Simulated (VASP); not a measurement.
# Mg3SbAs: accuracy against cost in the SCF solver and plane-wave cutoff, part 2 of 4

Aim: find what the SCF solver and plane-wave cutoff change for Mg3SbAs, and what they cost. The atoms are off their equilibrium sites, so that forces can be compared too. The series runs use PBE, on a cell relaxed with PBE. The cell is invented: it takes the structure of a Materials Project entry for Mg3BiSb (space group 156 there), with some of its atoms replaced by other elements, volume scaled by an estimate. It may not be a known or stable phase.

VASP 6.6.1; PBE; plane waves and PAW (Sb, As, Mg); invented cell.

Still holding for the runs below: Spin-orbit coupling is off here; with elements this heavy it splits and shifts levels by tenths of an eV or more.

So far. Step 2 (Rough relaxation of the start cell): It ends with a largest force of 0.030 eV/Å and a pressure of 0.01 GPa. Step 3 (SCF solver: ALGO = Normal): The series starts at -3.1181 eV an atom and 0.32 GPa, after 14 cycles in 18 s.

### 4. SCF solver: ALGO = Fast

INCAR

```
SYSTEM = Mg3SbAs
PREC = Accurate
ENCUT = 400
EDIFF = 1E-06
NELM = 100
ISMEAR = -1
SIGMA = 0.05
LREAL = .FALSE.
ALGO = Fast
GGA = PE
NBANDS = 14
LORBIT = 11
LWAVE = .FALSE.
LCHARG = .FALSE.
KPAR = 2
ISIF = 2
```

POSCAR

```
Mg3SbAs
1.0
    4.4632346544      0.0000000000      0.0000000000
   -2.2316173272      3.8652748768      0.0000000000
    0.0000000000      0.0000000000      6.9919218561
Sb As Mg
1 1 3
Direct
    0.3354760000      0.6723880000      0.2200730000
   -0.0041690000     -0.0029660000      0.7575540000
    0.6652740000      0.3297350000      0.9972420000
    0.0000900000     -0.0051650000      0.3730790000
    0.3483210000      0.6939510000      0.6556730000
```

KPOINTS

```
Automatic mesh
0
Gamma
5 5 3
0 0 0
```

The projector-augmented-wave data sets are Sb, As and Mg (PBE family, release 64).

Command:

```console
> mpirun -np 2 vasp_std
```

What it wrote:

```text
[... set-up lines as in an earlier step ...]
 entering main loop
       N       E                     dE             d eps       ncg     rms          rms(c)
[... 5 cycles as in an earlier step ...]
RMM:   6    -0.157052402025E+02    0.71938E+00   -0.93143E-01  1068   0.371E+00    0.251E+00
RMM:   7    -0.155955491035E+02    0.10969E+00   -0.71659E-01  1122   0.334E+00    0.107E+00
RMM:   8    -0.155939315014E+02    0.16176E-02   -0.69997E-02  1140   0.132E+00    0.256E-01
RMM:   9    -0.155910666361E+02    0.28649E-02   -0.14944E-02  1298   0.586E-01    0.164E-01
RMM:  10    -0.155913751491E+02   -0.30851E-03   -0.24772E-03  1359   0.273E-01    0.145E-01
RMM:  11    -0.155910741849E+02    0.30096E-03   -0.18185E-03  1231   0.186E-01    0.664E-02
RMM:  12    -0.155910249411E+02    0.49244E-04   -0.10436E-04  1310   0.692E-02    0.276E-02
RMM:  13    -0.155910096888E+02    0.15252E-04   -0.38137E-05  1381   0.323E-02    0.813E-03
RMM:  14    -0.155910093362E+02    0.35252E-06   -0.71807E-06  1385   0.156E-02
   1 F= -.15591009E+02 E0= -.15590691E+02  d E =-.637198E-03
```

Wall time 18 s (2 MPI ranks of Intel Xeon 6975P-C (Granite Rapids), shared host); peak memory 0.43 GiB.

Parts of OUTCAR (step 4):

```text
  Total        0.8066542     -0.3850995      0.3171332      0.0166610      0.3500638      0.0288429
  in kB       10.7144858     -5.1151324      4.2123607      0.2213013      4.6497662      0.3831096
  external PRESSURE =       3.2705714 kB  Pullay stress =       0.0000000 kB

 POSITION                                       TOTAL-FORCE (eV/Angst)
 -----------------------------------------------------------------------------------
     -0.00320      2.59896      1.53873         0.065783     -0.161793     -0.091328
      2.21963      3.85381      5.29676         0.092651      0.337213      0.161123
      2.23343      1.27452      6.97264         0.000454      0.082427     -0.119016
     -2.21969      3.84531      2.60854        -0.076822      0.204538      0.105846
      0.00601      2.68231      4.58441        -0.082066     -0.462386     -0.056625
 -----------------------------------------------------------------------------------
    total drift:                               -0.000024      0.000048      0.000029

  FREE ENERGIE OF THE ION-ELECTRON SYSTEM (eV)
  ---------------------------------------------------
  free  energy   TOTEN  =       -15.5910093362 eV

  energy  without entropy=      -15.5903721381  energy(sigma->0) =      -15.59069074

[... 2 parts as in an earlier step ...]

[... 1 further part left out ...]
[key lines of the parts left out:]
E-fermi :   4.0755
```

Against the first of the series the energy stays within 0.01 meV an atom; the pressure moves by +0.01 GPa, after 14 cycles in 18 s.

### 5. SCF solver: ALGO = VeryFast

INCAR, as its differences from that of step 4:

```diff
@@ -8,3 +8,3 @@
 LREAL = .FALSE.
-ALGO = Fast
+ALGO = VeryFast
 GGA = PE
```

POSCAR is that of step 4.

KPOINTS is that of step 4.

Command:

```console
> mpirun -np 2 vasp_std
```

What it wrote:

```text
[... set-up lines as in an earlier step ...]
 entering main loop
       N       E                     dE             d eps       ncg     rms          rms(c)
RMM:   1     0.674198783267E+02    0.67420E+02   -0.30218E+03   532   0.574E+02
RMM:   2     0.520750905352E+01   -0.62212E+02   -0.60329E+02   532   0.120E+02
RMM:   3    -0.979192561865E+01   -0.14999E+02   -0.15240E+02   532   0.443E+01
RMM:   4    -0.149982942212E+02   -0.52064E+01   -0.34655E+01   532   0.262E+01
[...]
RMM:  18    -0.155910063916E+02   -0.11794E-04   -0.43405E-05  1411   0.459E-02    0.135E-02
RMM:  19    -0.155910089344E+02   -0.25428E-05   -0.13712E-05  1356   0.256E-02    0.357E-03
RMM:  20    -0.155910094764E+02   -0.54199E-06   -0.32161E-06  1187   0.116E-02
   1 F= -.15591009E+02 E0= -.15590690E+02  d E =-.639020E-03
```

Elapsed: 24 s, on 2 MPI ranks; peak memory 0.42 GiB.

Parts of OUTCAR (step 5):

```text
  Total        0.7983819     -0.3938410      0.3088688      0.0167224      0.3501879      0.0288436
  in kB       10.6046070     -5.2312419      4.1025883      0.2221174      4.6514147      0.3831186
  external PRESSURE =       3.1586511 kB  Pullay stress =       0.0000000 kB

 POSITION                                       TOTAL-FORCE (eV/Angst)
 -----------------------------------------------------------------------------------
     -0.00320      2.59896      1.53873         0.065810     -0.161807     -0.091331
      2.21963      3.85381      5.29676         0.092654      0.337235      0.161362
      2.23343      1.27452      6.97264         0.000446      0.082451     -0.119050
     -2.21969      3.84531      2.60854        -0.076824      0.204560      0.105768
      0.00601      2.68231      4.58441        -0.082086     -0.462439     -0.056748
 -----------------------------------------------------------------------------------
    total drift:                               -0.000018     -0.000026     -0.000100

  FREE ENERGIE OF THE ION-ELECTRON SYSTEM (eV)
  ---------------------------------------------------
  free  energy   TOTEN  =       -15.5910094764 eV

  energy  without entropy=      -15.5903704567  energy(sigma->0) =      -15.59068997

[... 2 parts as in an earlier step ...]

[... 1 further part left out ...]
[key lines of the parts left out:]
E-fermi :   4.0756
```

Against the first of the series the energy stays within 0.01 meV an atom and the pressure within 0.01 GPa, after 20 cycles in 24 s.

### 6. SCF solver: ALGO = All

INCAR, as its differences from that of step 5:

```diff
@@ -8,3 +8,3 @@
 LREAL = .FALSE.
-ALGO = VeryFast
+ALGO = All
 GGA = PE
```

POSCAR is that of step 5.

KPOINTS is that of step 5.

Command:

```console
> mpirun -np 2 vasp_std
```

What it wrote:

```text
[... set-up lines as in an earlier step ...]
 entering main loop
       N       E                     dE             d eps       ncg     rms           ort
DAV:   1     0.361015654471E+02    0.36102E+02   -0.51795E+03   532   0.760E+02
DAV:   2    -0.132614189741E+02   -0.49363E+02   -0.44570E+02   532   0.111E+02
DAV:   3    -0.163881288731E+02   -0.31267E+01   -0.31050E+01   532   0.302E+01
DAV:   4    -0.164241321634E+02   -0.36003E-01   -0.35994E-01   532   0.395E+00
DAV:   5    -0.164246242124E+02   -0.49205E-03   -0.49201E-03   532   0.496E-01
SDA:   6    -0.147502738420E+02    0.16744E+01   -0.49201E-03   532   0.284E+01   0.000E+00
 gam= 0.000 g(H,U,f)=  0.217E+01 0.665E+00 0.120E-04 ort(H,U,f) = 0.000E+00 0.000E+00 0.000E+00
 gam= 0.000 trial= 0.400  step=  0.5422 mean=  0.4000
CGA:   7    -0.155182216859E+02   -0.76795E+00   -0.76952E+00   532   0.145E+00  -0.141E-01
 gam= 0.051 g(H,U,f)=  0.102E+00 0.430E-01 0.358E-04 ort(H,U,f) =-0.168E+00 0.154E+00 0.124E-03
 gam= 0.051 trial= 0.414  step=  0.8249 mean=  0.4142
[...]
gam= 0.230 trial= 0.484  step=  0.6243 mean=  0.4842
CGA:  10    -0.155905237101E+02   -0.20648E-02   -0.20671E-02   532   0.125E-02  -0.285E-04
 gam= 0.187 g(H,U,f)=  0.101E-02 0.231E-03 0.114E-05 ort(H,U,f) =-0.166E-03 0.129E-03 0.883E-05
 gam= 0.187 trial= 0.498  step=  0.6743 mean=  0.4982
CGA:  11    -0.155909411183E+02   -0.41741E-03   -0.41817E-03   532   0.150E-03  -0.843E-05
 gam= 0.120 g(H,U,f)=  0.141E-03 0.805E-05 0.865E-07 ort(H,U,f) =-0.158E-04 0.656E-05 0.792E-06
 gam= 0.120 trial= 0.516  step=  0.8213 mean=  0.5158
CGA:  12    -0.155910017742E+02   -0.60656E-04   -0.61024E-04   532   0.175E-04  -0.241E-05
 gam= 0.117 g(H,U,f)=  0.160E-04 0.154E-05 0.371E-08 ort(H,U,f) =-0.205E-05-0.376E-06 0.201E-07
 gam= 0.117 trial= 0.546  step=  0.7621 mean=  0.5464
CGA:  13    -0.155910084309E+02   -0.66568E-05   -0.65722E-05   532   0.254E-05   0.785E-06
 gam= 0.145 g(H,U,f)=  0.223E-05 0.303E-06 0.161E-09 ort(H,U,f) = 0.108E-05-0.293E-06 0.131E-08
 gam= 0.145 trial= 0.568  step=  0.5769 mean=  0.5679
CGA:  14    -0.155910091972E+02   -0.76620E-06   -0.76450E-06   532   0.497E-06   0.358E-06
 gam= 0.196 g(H,U,f)=  0.421E-06 0.758E-07 0.441E-10 ort(H,U,f) = 0.384E-06-0.258E-07-0.172E-09
 gam= 0.196 trial= 0.569  step=  0.4861 mean=  0.5688
 final diagonalization occupied
   1 F= -.15591009E+02 E0= -.15590690E+02  d E =-.638613E-03
```

Wall time 17 s (2 MPI ranks); peak memory 0.49 GiB.

From OUTCAR (step 6):

```text
  Total        0.7988867     -0.3934324      0.3089090      0.0166882      0.3501703      0.0288434
  in kB       10.6113119     -5.2258149      4.1031221      0.2216637      4.6511811      0.3831160
  external PRESSURE =       3.1628731 kB  Pullay stress =       0.0000000 kB

 POSITION                                       TOTAL-FORCE (eV/Angst)
 -----------------------------------------------------------------------------------
     -0.00320      2.59896      1.53873         0.065801     -0.161844     -0.091682
      2.21963      3.85381      5.29676         0.092661      0.337265      0.161594
      2.23343      1.27452      6.97264         0.000444      0.082441     -0.119027
     -2.21969      3.84531      2.60854        -0.076825      0.204558      0.105779
      0.00601      2.68231      4.58441        -0.082082     -0.462420     -0.056664
 -----------------------------------------------------------------------------------
    total drift:                               -0.000014     -0.000002     -0.000168

  FREE ENERGIE OF THE ION-ELECTRON SYSTEM (eV)
  ---------------------------------------------------
  free  energy   TOTEN  =       -15.5910091972 eV

  energy  without entropy=      -15.5903705843  energy(sigma->0) =      -15.59068989

[... 2 parts as in an earlier step ...]

[... 1 further part left out ...]
[key lines of the parts left out:]
E-fermi :   4.0758
```

Against the first of the series the energy stays within 0.01 meV an atom and the pressure within 0.01 GPa, after 14 cycles in 17 s.

### 7. SCF solver: ALGO = Damped

INCAR, as its differences from that of step 6:

```diff
@@ -8,3 +8,3 @@
 LREAL = .FALSE.
-ALGO = All
+ALGO = Damped
 GGA = PE
```

POSCAR is that of step 6.

KPOINTS is that of step 6.

Command:

```console
> mpirun -np 2 vasp_std
```

What it wrote:

```text
[... set-up lines as in an earlier step ...]
 entering main loop
       N       E                     dE             d eps       ncg     rms           ort
DAV:   1     0.809484806996E+02    0.80948E+02   -0.45456E+03   532   0.760E+02
DAV:   2     0.800703926391E+01   -0.72941E+02   -0.67578E+02   532   0.167E+02
DAV:   3    -0.925323066175E+01   -0.17260E+02   -0.15597E+02   532   0.815E+01
DAV:   4    -0.141109731863E+02   -0.48577E+01   -0.45708E+01   532   0.461E+01
[...]
DMP:  20    -0.155910066747E+02   -0.40089E-05   -0.21951E-05   532   0.362E-05   0.490E-05
DMP:  21    -0.155910081063E+02   -0.14316E-05   -0.97105E-06   532   0.174E-05   0.180E-05
DMP:  22    -0.155910088279E+02   -0.72160E-06   -0.44207E-06   532   0.701E-06   0.106E-05
 final diagonalization occupied
   1 F= -.15591009E+02 E0= -.15590692E+02  d E =-.633137E-03
```

Elapsed: 24 s, on 2 MPI ranks; peak memory 0.49 GiB.

From OUTCAR (step 7):

```text
  Total        0.7988895     -0.3935177      0.3094818      0.0167126      0.3502982      0.0288528
  in kB       10.6113500     -5.2269481      4.1107307      0.2219873      4.6528799      0.3832409
  external PRESSURE =       3.1650442 kB  Pullay stress =       0.0000000 kB

 POSITION                                       TOTAL-FORCE (eV/Angst)
 -----------------------------------------------------------------------------------
     -0.00320      2.59896      1.53873         0.065808     -0.161827     -0.091490
      2.21963      3.85381      5.29676         0.092671      0.337256      0.161411
      2.23343      1.27452      6.97264         0.000439      0.082440     -0.119107
     -2.21969      3.84531      2.60854        -0.076830      0.204558      0.105844
      0.00601      2.68231      4.58441        -0.082088     -0.462426     -0.056658
 -----------------------------------------------------------------------------------
    total drift:                                0.000028      0.000006     -0.000061

  FREE ENERGIE OF THE ION-ELECTRON SYSTEM (eV)
  ---------------------------------------------------
  free  energy   TOTEN  =       -15.5910088279 eV

  energy  without entropy=      -15.5903756912  energy(sigma->0) =      -15.59069226

[... 2 parts as in an earlier step ...]

[... 1 further part left out ...]
[key lines of the parts left out:]
E-fermi :   4.0748
```

Against the first of the series the energy stays within 0.01 meV an atom and the pressure within 0.01 GPa, after 22 cycles in 24 s.

### 8. SCF solver: AMIX = 0.1, BMIX = 0.01

INCAR, as its differences from that of step 7:

```diff
@@ -8,3 +8,3 @@
 LREAL = .FALSE.
-ALGO = Damped
+ALGO = Normal
 GGA = PE
@@ -16 +16,3 @@
 ISIF = 2
+AMIX = 0.1
+BMIX = 0.01
```

POSCAR is that of step 7.

KPOINTS is that of step 7.

Command:

```console
> mpirun -np 2 vasp_std
```

What it wrote:

```text
[... set-up lines as in an earlier step ...]
 entering main loop
       N       E                     dE             d eps       ncg     rms          rms(c)
[... 5 cycles as in an earlier step ...]
DAV:   6    -0.161188626949E+02    0.30576E+00   -0.10415E-01  1280   0.145E+00    0.390E+00
DAV:   7    -0.155975608336E+02    0.52130E+00   -0.18695E+00  1322   0.601E+00    0.212E+00
DAV:   8    -0.155943409889E+02    0.32198E-02   -0.13124E-01  1334   0.264E+00    0.526E-01
DAV:   9    -0.155954650256E+02   -0.11240E-02   -0.34106E-02  1202   0.105E+00    0.390E-01
[...]
DAV:  15    -0.155910152855E+02    0.13595E-04   -0.50283E-05  1370   0.488E-02    0.379E-02
DAV:  16    -0.155910110751E+02    0.42104E-05   -0.21231E-05  1412   0.240E-02    0.177E-02
DAV:  17    -0.155910103226E+02    0.75247E-06   -0.44430E-06  1046   0.105E-02
   1 F= -.15591010E+02 E0= -.15590691E+02  d E =-.638841E-03
```

Wall time 24 s (2 MPI ranks); peak memory 0.43 GiB; 34 s of CPU time.

OUTCAR, selected parts (step 8):

```text
  Total        0.8002767     -0.3911575      0.3096265      0.0167368      0.3499669      0.0288532
  in kB       10.6297759     -5.1955987      4.1126524      0.2223090      4.6484787      0.3832459
  external PRESSURE =       3.1822765 kB  Pullay stress =       0.0000000 kB

 POSITION                                       TOTAL-FORCE (eV/Angst)
 -----------------------------------------------------------------------------------
     -0.00320      2.59896      1.53873         0.065788     -0.161751     -0.091259
      2.21963      3.85381      5.29676         0.092669      0.337249      0.161289
      2.23343      1.27452      6.97264         0.000448      0.082432     -0.118996
     -2.21969      3.84531      2.60854        -0.076816      0.204521      0.105750
      0.00601      2.68231      4.58441        -0.082089     -0.462451     -0.056784
 -----------------------------------------------------------------------------------
    total drift:                               -0.000013      0.000012     -0.000132

  FREE ENERGIE OF THE ION-ELECTRON SYSTEM (eV)
  ---------------------------------------------------
  free  energy   TOTEN  =       -15.5910103226 eV

  energy  without entropy=      -15.5903714812  energy(sigma->0) =      -15.59069090

[... 2 parts as in an earlier step ...]

[... 1 further part left out ...]
[key lines of the parts left out:]
E-fermi :   4.0756
```

Against the first of the series the energy stays within 0.01 meV an atom and the pressure within 0.01 GPa, after 17 cycles in 24 s.

### 9. SCF solver: AMIX = 0.8

INCAR, as its differences from that of step 8:

```diff
@@ -16,3 +16,2 @@
 ISIF = 2
-AMIX = 0.1
-BMIX = 0.01
+AMIX = 0.8
```

POSCAR is that of step 8.

KPOINTS is that of step 8.

Command:

```console
> mpirun -np 2 vasp_std
```

What it wrote:

```text
[... set-up lines as in an earlier step ...]
 entering main loop
       N       E                     dE             d eps       ncg     rms          rms(c)
[... 5 cycles as in an earlier step ...]
DAV:   6    -0.156297599377E+02    0.79486E+00   -0.37303E+00  1268   0.862E+00    0.251E+00
DAV:   7    -0.155875392073E+02    0.42221E-01   -0.29207E-01  1274   0.350E+00    0.110E+00
DAV:   8    -0.155919292745E+02   -0.43901E-02   -0.45700E-02  1316   0.121E+00    0.325E-01
DAV:   9    -0.155910142360E+02    0.91504E-03   -0.43318E-03  1346   0.330E-01    0.131E-01
DAV:  10    -0.155910126938E+02    0.15422E-05   -0.51052E-04  1256   0.162E-01    0.196E-02
DAV:  11    -0.155910081987E+02    0.44951E-05   -0.54907E-05  1220   0.509E-02    0.111E-02
DAV:  12    -0.155910094875E+02   -0.12889E-05   -0.14441E-05  1412   0.225E-02    0.729E-03
DAV:  13    -0.155910096432E+02   -0.15564E-06   -0.20909E-06   962   0.848E-03
   1 F= -.15591010E+02 E0= -.15590690E+02  d E =-.639217E-03
```

Run time: 18 s. Hardware: 2 MPI ranks; peak memory 0.43 GiB.

Parts of OUTCAR (step 9):

```text
  Total        0.7965738     -0.3960141      0.3068450      0.0167104      0.3502484      0.0288460
  in kB       10.5805915     -5.2601063      4.0757068      0.2219583      4.6522184      0.3831500
  external PRESSURE =       3.1320640 kB  Pullay stress =       0.0000000 kB

 POSITION                                       TOTAL-FORCE (eV/Angst)
 -----------------------------------------------------------------------------------
     -0.00320      2.59896      1.53873         0.065799     -0.161813     -0.091388
      2.21963      3.85381      5.29676         0.092665      0.337274      0.161370
      2.23343      1.27452      6.97264         0.000446      0.082440     -0.119134
     -2.21969      3.84531      2.60854        -0.076822      0.204553      0.105852
      0.00601      2.68231      4.58441        -0.082088     -0.462455     -0.056700
 -----------------------------------------------------------------------------------
    total drift:                               -0.000018     -0.000019     -0.000257

  FREE ENERGIE OF THE ION-ELECTRON SYSTEM (eV)
  ---------------------------------------------------
  free  energy   TOTEN  =       -15.5910096432 eV

  energy  without entropy=      -15.5903704257  energy(sigma->0) =      -15.59069003

[... 2 parts as in an earlier step ...]

[... 1 further part left out ...]
[key lines of the parts left out:]
E-fermi :   4.0758
```

Against the first of the series the energy stays within 0.01 meV an atom and the pressure within 0.01 GPa, after 13 cycles in 18 s.

(Continued in part 3 of 4.)

[Lines on the potential files, build, host, timing and source positions are cut from VASP's logs without a mark.]

[Logs are printed without paths, hosts, clocks, repeated set-up lines and the standing remarks that a program may print on its own settings, such as how far it seeks lower states.]

[Hosts, paths, dates, database ids (printed as entryN), source tags and the programs' standing remarks are cut or masked in the printed files.]

[A measured line is paired with the nearest computed mode of its activity, which favours agreement.]

[In band tables of VASP the shares of atoms and orbitals are scaled to a sum of 1 inside the atoms' spheres.]
